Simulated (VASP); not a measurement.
# LuP (I4mm) in VASP: a series of runs, part 2 of 2

VASP 6.6.1.

### Step 4. Single point, PBEsol

File INCAR:

```
ALGO     = Normal         # electronic algorithm
EDIFF    = 1E-6           # SCF threshold, eV
ENCUT    = 520            # plane-wave cutoff, eV
GGA      = PS             # functional
ISIF     = 2              # what is computed and relaxed
ISMEAR   = -5             # smearing method
LASPH    = True           # aspherical terms in the spheres
LCHARG   = True           # write CHGCAR
LELF     = True           # ELF
LREAL    = False          # projectors in reciprocal space
LVHAR    = True         
LWAVE    = False          # write WAVECAR
NBANDS   = 22             # bands
NELM     = 60             # most SCF steps
PREC     = Accurate       # precision mode
SIGMA    = 0.1            # smearing width, eV
```

File KPOINTS:

```
k-points
0
Gamma
  14 14 14
```

File POSCAR:

```
LuP
1.0
    0.0000000000      2.7618574834      2.7618574834
    2.7618574834      0.0000000000      2.7618574834
    2.7618574834      2.7618574834      0.0000000000
Lu P
1 1
Direct
   -0.0750000000     -0.0750000000      0.0750000000
    0.5750000000      0.5750000000      0.4250000000
```

Potentials or basis: VASP PAW PBE potentials, release 64 (Lu, P).

Launch:

```
> cat potpaw_PBE.64/Lu/POTCAR potpaw_PBE.64/P/POTCAR > POTCAR
> mpirun -np 1 vasp_std > vasp.out
```

OUTCAR:

```text
EDIFF = 1E-6
   ENCUT = 520
   GGA = PS
   ISIF = 2
   ISMEAR = -5
   LASPH = True
   LREAL = False
   NELM = 60
   PREC = Accurate

 ion  position               nearest neighbor table
   1  0.925  0.925  0.075-   2 1.93   2 2.88   2 2.88   2 2.88   2 2.88
   2  0.575  0.575  0.425-   1 1.93   1 2.88   1 2.88   1 2.88   1 2.88

  LATTYP: Found a face centered cubic cell.
 ALAT       =     5.5237149668

  Lattice vectors:

 A1 = (   0.0000000000,   2.7618574834,   2.7618574834)
 A2 = (   2.7618574834,   0.0000000000,   2.7618574834)
 A3 = (   2.7618574834,   2.7618574834,   0.0000000000)

Analysis of symmetry for initial positions (statically):
=====================================================================
 Subroutine PRICEL returns:
 Original cell was already a primitive cell.

 Routine SETGRP: Setting up the symmetry group for a
 face centered cubic supercell.

 Subroutine GETGRP returns: Found  8 space group operations
 (whereof  8 operations were pure point group operations)
[... 162 lines left out ...]
  ---------------------------------------------------
  free energy    TOTEN  =        -9.48337711 eV

  energy without entropy =       -9.48337711  energy(sigma->0) =       -9.48337711

 E-fermi :   3.6233     XC(G=0): -10.9316

 val. band max:        3.6674732389   @ k =  -0.1429   0.2143   0.0714
 cond. band min:       3.6671029798   @ k =   0.3571   0.3571   0.0000
 fundamental gap:     -0.0003702591
 Fermi energy:         3.6233196309

 k-point     1 :       0.0000    0.0000    0.0000
  band No.  band energies     occupation
      1     -51.7956      2.00000
      2     -23.1792      2.00000
      3     -22.3497      2.00000
      4     -22.3497      2.00000
      5      -6.9534      2.00000
      6      -0.8827      2.00000
[... 589 lines left out ...]
     21      12.1729      0.00000
     22      13.5450      0.00000

 [... further k-points ...]

------------------------ aborting loop because EDIFF is reached ----------------------------------------

  FORCE on cell =-STRESS in cart. coord.  units (eV):
  Direction    XX          YY          ZZ          XY          YZ          ZX
  --------------------------------------------------------------------------------------
  -------------------------------------------------------------------------------------
  Total       -1.9650706     -1.9650706     30.1357706      0.0000000      0.0000000      0.0000000
  in kB      -74.7231113    -74.7231113   1145.9326525      0.0000000      0.0000000      0.0000000
  external PRESSURE =     332.1621433 kB  Pullay stress =       0.0000000 kB

 VOLUME and BASIS-vectors are now :
 -----------------------------------------------------------------------------
  energy-cutoff  :      520.00
  volume of cell :       42.13
      direct lattice vectors                 reciprocal lattice vectors
     0.000000000  2.761857483  2.761857483    -0.181037582  0.181037582  0.181037582
     2.761857483  0.000000000  2.761857483     0.181037582 -0.181037582  0.181037582
     2.761857483  2.761857483  0.000000000     0.181037582  0.181037582 -0.181037582

 POSITION                                       TOTAL-FORCE (eV/Angst)
 -----------------------------------------------------------------------------------
      2.76186      2.76186      5.10944         0.000000      0.000000     17.526120
      2.76186      2.76186      3.17614         0.000000      0.000000    -17.526120
 -----------------------------------------------------------------------------------
    total drift:                                0.000002      0.000002     -0.000493

  FREE ENERGIE OF THE ION-ELECTRON SYSTEM (eV)
  ---------------------------------------------------
  free  energy   TOTEN  =        -9.4833771100 eV

  energy  without entropy=       -9.4833771100  energy(sigma->0) =       -9.48337711
```

stdout:

```text
POSCAR found type information on POSCAR LuP
 POSCAR found :  2 types and       2 ions
 scaLAPACK will be used
 -----------------------------------------------------------------------------
|                                                                             |
[... 23 lines left out ...]
|     occupations, so forces and stress will be inaccurate. We suggest        |
|     using a different smearing scheme ISMEAR = 1 or 2 for metals in         |
|     relaxations.                                                            |
|                                                                             |
 -----------------------------------------------------------------------------
```

Wall time 8 min (1 thread of Intel Xeon 8259CL, shared host); peak memory 0.37 GiB.

What came out:

```yaml
Free_energy: -9.4834 eV
Pressure: 33.2 GPa
Largest_force: 17.526 eV/Å
Band_gap_on_the_k_mesh: zero (bands 15 and 16 overlap by 0.34 eV)
```

Forces in eV/Å, atoms in the order of the input:
```
Lu    0.000   0.000  17.526
P     0.000   0.000 -17.526
```

Levels at points of the mesh, in eV from the Fermi level:
```csv
k point,band 13,band 14,band 15,band 16,band 17,band 18
"(0.00, 0.00, 0.00)",-1.48,-1.48,-0.53,2.38,3.02,3.82
"(0.50, 0.00, 0.00)",-4.11,-1.75,-1.08,2.54,4.14,4.17
"(0.50, 0.50, 0.00)",-2.00,-0.55,-0.55,-0.30,2.10,4.79
"(0.00, 0.50, 0.50)",-3.00,-2.78,-0.24,2.90,3.31,4.48
```

Caveat: the stress differs along the axes, from -7 to 115 GPa; semilocal functionals underestimate gaps, and a narrow one can read as zero; the PAW data sets were made with another functional, which shifts forces and pressure a little; spin-orbit coupling is left out, which moves the levels of the heavy elements; tetrahedron occupations give inexact forces and stress in metals.

The gap in the log of VASP goes by the Fermi energy; the results here count the filled bands.